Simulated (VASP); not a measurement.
# Na2CO3 (C2/m) in VASP: single point with PBEsol

Aim: the single point of Na2CO3 with PBEsol.

All numbers are computed with VASP 6.6.1; they aren't measurements. Logs are shortened: lines on timing, memory, paths and dates and some standing lists are left out, and cuts for length are marked.

### Step 1. The cell of the first run

The structure is monoclinic, space group C2/m (No. 12). Conventional cell: a = 8.845 Å, b = 5.282 Å, c = 6.022 Å, α = 90.00°, β = 102.79°, γ = 90.00°. Within 3.3 Å of Na (site symmetry 2/m) lie 6 O at 2.33 to 2.34 Å and 4 Na at 2.99 to 3.01 Å and 4 C at 3.22 Å. Na (site symmetry 2/m) has 6 O at 2.29 to 2.41 Å and 6 Na at 3.01 to 3.22 Å and 2 C at 3.02 Å within 3.3 Å. Within 3.4 Å of Na (site symmetry m) lie 9 O at 2.56 to 2.89 Å and 5 C at 2.96 to 3.06 Å and 3 Na at 2.99 to 3.22 Å. C (site symmetry m) has 3 O at 1.29 Å within 1.7 Å. O (site symmetry 1) has 1 C at 1.29 Å within 1.7 Å. O (site symmetry m) has 1 C at 1.29 Å within 1.7 Å.

### Step 2. Single point, PBEsol

Input file INCAR:

```
PREC     = Accurate       # precision mode
ENCUT    = 600            # plane-wave cutoff, eV
EDIFF    = 1E-6           # SCF threshold, eV
ISMEAR   = 0              # smearing method
SIGMA    = 0.02           # smearing width, eV
LREAL    = F              # projectors in reciprocal space
LASPH    = T              # aspherical terms in the spheres
NELM     = 120            # most SCF steps
ALGO     = Normal         # electronic algorithm
ISIF     = 2              # what is computed and relaxed
LWAVE    = F              # write WAVECAR
LCHARG   = T              # write CHGCAR
GGA      = PS             # functional
LELF     = T              # ELF
LVHAR    = T            
NBANDS   = 48             # bands
GGA_COMPAT= F
```

Input file KPOINTS:

```
Automatic mesh
0
Gamma
  6 6 4
```

Input file POSCAR:

```
Na2CO3
1.0
    4.4220082790     -2.6411912573     -0.0572670245
    4.4220082790      2.6411912573     -0.0572670245
   -1.2567841749      0.0000000000      5.8892568313
Na C O
4 2 6
Direct
    0.0000000000      0.0000000000      0.0000000000
    0.0000000000      0.0000000000      0.5000000000
    0.6693422013      0.6693422013      0.7431924287
    0.3306577987      0.3306577987      0.2568075713
    0.6638749097      0.6638749097      0.2493788738
    0.3361250903      0.3361250903      0.7506211262
    0.8126875391      0.3899918571      0.2897695383
    0.6100081429      0.1873124609      0.7102304617
    0.1873124609      0.6100081429      0.7102304617
    0.3899918571      0.8126875391      0.2897695383
    0.7882753343      0.7882753343      0.1705806599
    0.2117246657      0.2117246657      0.8294193401
```

Potentials or basis: VASP PAW PBE potentials, release 64 (Na_pv, C, O).

Launch:

```bash
> cat potpaw_PBE.64/Na_pv/POTCAR potpaw_PBE.64/C/POTCAR potpaw_PBE.64/O/POTCAR > POTCAR
> mpirun -np 1 vasp_std > vasp.out
```

OUTCAR:

```text
PREC = Accurate
   ENCUT = 600
   EDIFF = 1E-6
   ISMEAR = 0
   LREAL = F
   LASPH = T
   NELM = 120
   ISIF = 2
   GGA = PS

 ion  position               nearest neighbor table
   1  0.000  0.000  0.000-  11 2.33  12 2.33   9 2.34  10 2.34   7 2.34   8 2.34
   2  0.000  0.000  0.500-   7 2.29   8 2.29   9 2.29  10 2.29
   3  0.669  0.669  0.743-
   4  0.331  0.331  0.257-
   5  0.664  0.664  0.249-  11 1.29  10 1.29   7 1.29
   6  0.336  0.336  0.751-  12 1.29   9 1.29   8 1.29
   7  0.813  0.390  0.290-   5 1.29   2 2.29   1 2.34
   8  0.610  0.187  0.710-   6 1.29   2 2.29   1 2.34
   9  0.187  0.610  0.710-   6 1.29   2 2.29   1 2.34
  10  0.390  0.813  0.290-   5 1.29   2 2.29   1 2.34
  11  0.788  0.788  0.171-   5 1.29   1 2.33
  12  0.212  0.212  0.829-   6 1.29   1 2.33

  LATTYP: Found a base centered monoclinic cell.
 ALAT       =     8.8447581610
 B/A-ratio  =     0.5972331203
 C/A-ratio  =     0.6808399310
 COS(beta)  =    -0.2213502077

  Lattice vectors:

 A1 = (   4.4220082790,  -2.6411912573,  -0.0572670245)
 A2 = (   4.4220082790,   2.6411912573,  -0.0572670245)
 A3 = (  -1.2567841749,   0.0000000000,   5.8892568313)

Analysis of symmetry for initial positions (statically):
=====================================================================
 Subroutine PRICEL returns:
 Original cell was already a primitive cell.

 Routine SETGRP: Setting up the symmetry group for a
 base centered monoclinic supercell.

 Subroutine GETGRP returns: Found  4 space group operations
 (whereof  4 operations were pure point group operations)
 out of a pool of  4 trial point group operations.

The static configuration has the point symmetry C_2h.

Analysis of symmetry for dynamics (positions and initial velocities):
=====================================================================
 Subroutine PRICEL returns:
 Original cell was already a primitive cell.

 Routine SETGRP: Setting up the symmetry group for a
 base centered monoclinic supercell.

 Subroutine GETGRP returns: Found  4 space group operations
 (whereof  4 operations were pure point group operations)
 out of a pool of  4 trial point group operations.

The dynamic configuration has the point symmetry C_2h.

 Subroutine INISYM returns: Found  4 space group operations
 (whereof  4 operations are pure point group operations),
 and found     1 'primitive' translations

----------------------------------------------------------------------------------------

                                     Primitive cell

  volume of cell :     137.1854

  direct lattice vectors                    reciprocal lattice vectors
     4.422008279 -2.641191257 -0.057267024     0.113384153 -0.189308517  0.024196501
     4.422008279  2.641191257 -0.057267024     0.113384153  0.189308517  0.024196501
    -1.256784175  0.000000000  5.889256831     0.002205091  0.000000000  0.170271284

  length of vectors
     5.151051154  5.151051154  6.021864536     0.221989079  0.221989079  0.170285562

  position of ions in fractional coordinates (direct lattice)
     0.000000000  0.000000000  0.000000000
     0.000000000  0.000000000  0.500000000
     0.669342201  0.669342201  0.743192429
     0.330657799  0.330657799  0.256807571
     0.663874910  0.663874910  0.249378874
     0.336125090  0.336125090  0.750621126
     0.812687539  0.389991857  0.289769538
     0.610008143  0.187312461  0.710230462
     0.187312461  0.610008143  0.710230462
     0.389991857  0.812687539  0.289769538
     0.788275334  0.788275334  0.170580660
     0.211724666  0.211724666  0.829419340

  ion indices of the primitive-cell ions
   primitive index   ion index
                 1           1
                 2           2
                 3           3
                 4           4
                 5           5
                 6           6
                 7           7
                 8           8
                 9           9
                10          10
                11          11
                12          12

----------------------------------------------------------------------------------------

 KPOINTS: Automatic mesh

Automatic generation of k-mesh.
 Grid dimensions read from file:
 generate k-points for:    6    6    4

 Generating k-lattice:

  Cartesian coordinates                     Fractional coordinates (reciprocal lattice)
     0.018897359 -0.031551419  0.004032750     0.166666667 -0.000000000  0.000000000
     0.018897359  0.031551419  0.004032750    -0.000000000  0.166666667  0.000000000
     0.000551273  0.000000000  0.042567821     0.000000000  0.000000000  0.250000000

  Length of vectors
     0.036998180  0.036998180  0.042571390

  Shift w.r.t. Gamma in fractional coordinates (k-lattice)
     0.000000000  0.000000000  0.000000000

 Subroutine IBZKPT returns following result:
 ===========================================

 Found     47 irreducible k-points:

 Following reciprocal coordinates:
            Coordinates               Weight
  0.000000  0.000000  0.000000      1.000000
  0.166667  0.000000  0.000000      4.000000
  0.333333  0.000000 -0.000000      4.000000
  0.500000  0.000000  0.000000      2.000000
  0.166667  0.166667  0.000000      2.000000
  0.333333  0.166667  0.000000      4.000000
[... 16 lines left out ...]
 -0.333333  0.166667  0.250000      4.000000
 -0.166667  0.166667  0.250000      4.000000
 [... further k-points ...]
   k-points           NKPTS =     47   k-points in BZ     NKDIM =     47   number of bands    NBANDS=     48
   number of dos      NEDOS =    301   number of ions     NIONS =     12
   total plane-waves  NPLWV =  84672
   dimension x,y,z NGX =    42 NGY =   42 NGZ =   48
   dimension x,y,z NGXF=    84 NGYF=   84 NGZF=   96
   ions per type =               4   2   6
   NGX,Y,Z   is equivalent  to a cutoff of  13.56, 13.56, 13.25 a.u.
   NGXF,Y,Z  is equivalent  to a cutoff of  27.11, 27.11, 26.50 a.u.
 SYSTEM =  unknown system
   PREC   = accura    normal or accurate (medium, high low for compatibility)
   ISTART =      0    job   : 0-new  1-cont  2-samecut
   ICHARG =      2    charge: 1-file 2-atom 10-const
   ISPIN  =      1    spin polarized calculation?
   LNONCOLLINEAR =      F non collinear calculations
   LSORBIT =      F    spin-orbit coupling
   LASPH  =      T    aspherical Exc in radial PAW
   ENCUT  =  600.0 eV  44.10 Ry    6.64 a.u.  10.29 10.29 12.03*2*pi/ulx,y,z
   NELM   =    120;   NELMIN=  2; NELMDL= -5     # of ELM steps
   EDIFF  = 0.1E-05   stopping-criterion for ELM
   LREAL  =      F    real-space projection
   EDIFFG = 0.1E-04   stopping-criterion for IOM
   NSW    =      0    number of steps for IOM
   IBRION =     -1    ionic relax: 0-MD 1-quasi-New 2-CG
   NFREE  =      0    steps in history (QN), initial steepest desc. (CG)
   ISIF   =      2    stress and relaxation
   ISYM   =      2    0-nonsym 1-usesym 2-fastsym
   POTIM  = 0.5000    time-step for ionic-motion
   TEBEG  =    0.0;   TEEND  =   0.0 temperature during run
   PSTRESS=    0.0 pullay stress
   NELECT =      72.0000    total number of electrons
   NUPDOWN=      -1.0000    fix difference up-down
   EMIN   =  10.00;   EMAX   =-10.00  energy-range for DOS
   EFERMI =   0.00;   METHOD = LEGACY
   ISMEAR =     0;   SIGMA  =   0.02  broadening in eV -4-tet -1-fermi 0-gaus
   EFERMI_NEDOS =   21; number of points for ismear=-14 and -15
   IALGO  =     38    algorithm
   IMIX   =      4    mixing-type and parameters
     AMIX     =   0.40;   BMIX     =  1.00
     AMIX_MAG =   1.60;   BMIX_MAG =  1.00
  volume/ion in A,a.u.               =      11.43        77.15
  Fermi-wavevector in a.u.,A,eV,Ry     =   1.320534  2.495448 23.725985  1.743811
  Thomas-Fermi vector in A             =   2.450353
   LORBIT       =      0    0 simple, 1 ext, 2 COOP (PROOUT), +10 PAW based schemes
   GGA     = PS    functional components
   LHFCALC =     F    Hartree Fock is set to
   AEXX    =    0.0000 exact exchange contribution
   IVDW    =     0    specifies the selected vdW correction
   LEPSILON=     F    determine dielectric tensor
   LRPA    =     F    only Hartree local field effects (RPA)
 non-spin polarized calculation
 Gauss-broadening in eV      SIGMA  =   0.02
  energy-cutoff  :      600.00
  volume of cell :      137.19
 maximum number of plane-waves:      4602
 NGX is ok and might be reduce to    42
   NGX = 21   NGY = 21   NGZ = 25

 number of electron      72.0000012 magnetization

 Free energy of the ion-electron system (eV)
  ---------------------------------------------------
  ext. energy  EPLUGINS =         0.00000000
  ---------------------------------------------------
  free energy    TOTEN  =       -77.23694137 eV

  energy without entropy =      -77.23694137  energy(sigma->0) =      -77.23694137

 E-fermi :   1.2669     XC(G=0):  -9.6074

 val. band max:        1.1263989114   @ k =   0.0000   0.0000   0.5000
 cond. band min:       5.0677024269   @ k =   0.0000   0.0000   0.0000
 fundamental gap:      3.9413035155
 Fermi energy:         1.2668553307

 k-point     1 :       0.0000    0.0000    0.0000
  band No.  band energies     occupation
      1     -20.8596      2.00000
      2     -20.8582      2.00000
      3     -20.8437      2.00000
      4     -20.8177      2.00000
      5     -20.8079      2.00000
      6     -20.8035      2.00000
[... 40 lines left out ...]
     47      11.9126      0.00000
     48      12.5996      0.00000

 k-point     2 :       0.1667    0.0000    0.0000
  band No.  band energies     occupation
      1     -20.9132      2.00000
      2     -20.9072      2.00000
      3     -20.8574      2.00000
      4     -20.8439      2.00000
      5     -20.8114      2.00000
      6     -20.8002      2.00000
[... 1114 lines left out ...]
 k-point    24 :      -0.1667    0.1667    0.2500
  band No.  band energies     occupation
      1     -20.9968      2.00000
      2     -20.9818      2.00000
      3     -20.8357      2.00000
      4     -20.8292      2.00000
      5     -20.8150      2.00000
      6     -20.8053      2.00000
[... 40 lines left out ...]
     47      12.3995      0.00000
     48      12.7560      0.00000

 [... further k-points ...]

------------------------ aborting loop because EDIFF is reached ----------------------------------------

  FORCE on cell =-STRESS in cart. coord.  units (eV):
  Direction    XX          YY          ZZ          XY          YZ          ZX
  --------------------------------------------------------------------------------------
  -------------------------------------------------------------------------------------
  Total        0.7737042      0.9298147     -0.0374033      0.0000000      0.0000000     -0.3663966
  in kB        9.0360273     10.8592297     -0.4368303      0.0000000      0.0000000     -4.2791163
  external PRESSURE =       6.4861423 kB  Pullay stress =       0.0000000 kB

 VOLUME and BASIS-vectors are now :
 -----------------------------------------------------------------------------
  energy-cutoff  :      600.00
  volume of cell :      137.19
      direct lattice vectors                 reciprocal lattice vectors
     4.422008279 -2.641191257 -0.057267024     0.113384153 -0.189308517  0.024196501
     4.422008279  2.641191257 -0.057267024     0.113384153  0.189308517  0.024196501
    -1.256784175  0.000000000  5.889256831     0.002205091  0.000000000  0.170271284

 POSITION                                       TOTAL-FORCE (eV/Angst)
 -----------------------------------------------------------------------------------
      0.00000      0.00000      0.00000        -0.000000      0.000000      0.000000
     -0.62839      0.00000      2.94463        -0.000000      0.000000      0.000000
      4.98564      0.00000      4.30019         0.001684      0.000000     -0.001045
      2.60159      0.00000      1.47453        -0.001684      0.000000      0.001045
      5.55791      0.00000      1.39262         0.001650      0.000000     -0.000559
      2.02933      0.00000      4.38210        -0.001650      0.000000      0.000559
      4.95408     -1.11642      1.63765        -0.131752     -0.242168      0.057579
      2.63315     -1.11642      4.13707         0.131752     -0.242168     -0.057579
      2.63315      1.11642      4.13707         0.131752      0.242168     -0.057579
      4.95408      1.11642      1.63765        -0.131752      0.242168      0.057579
      6.75714      0.00000      0.91431         0.266840      0.000000     -0.112766
      0.83010      0.00000      4.86041        -0.266840      0.000000      0.112766
 -----------------------------------------------------------------------------------
    total drift:                               -0.000000     -0.000000      0.000000

  FREE ENERGIE OF THE ION-ELECTRON SYSTEM (eV)
  ---------------------------------------------------
  free  energy   TOTEN  =       -77.2369413669 eV

  energy  without entropy=      -77.2369413669  energy(sigma->0) =      -77.23694137
```

Wall time 6.4 min (1 thread of Intel Xeon 8481C, shared host); peak memory 0.46 GiB.

Results:

| Property | Result |
| --- | --- |
| Free energy | -77.2369 eV |
| Pressure | 0.6 GPa |
| Largest force | 0.290 eV/Å |
| Band gap on the k mesh | 3.94 eV (least direct gap 3.98 eV) |

Forces in eV/Å, atoms in the order of the input:
```
Na   0.000  0.000  0.000
Na   0.000  0.000  0.000
Na   0.002  0.000 -0.001
Na  -0.002  0.000  0.001
C    0.002  0.000 -0.001
C   -0.002  0.000  0.001
O   -0.132 -0.242  0.058
O    0.132 -0.242 -0.058
O    0.132  0.242 -0.058
O   -0.132  0.242  0.058
O    0.267  0.000 -0.113
O   -0.267  0.000  0.113
```

Stress tensor (GPa, compression positive):
```
 0.90  0.00 -0.43
 0.00  1.09  0.00
-0.43  0.00 -0.04
```

Caveat: the PAW data sets were made with another functional, which shifts forces and pressure a little.
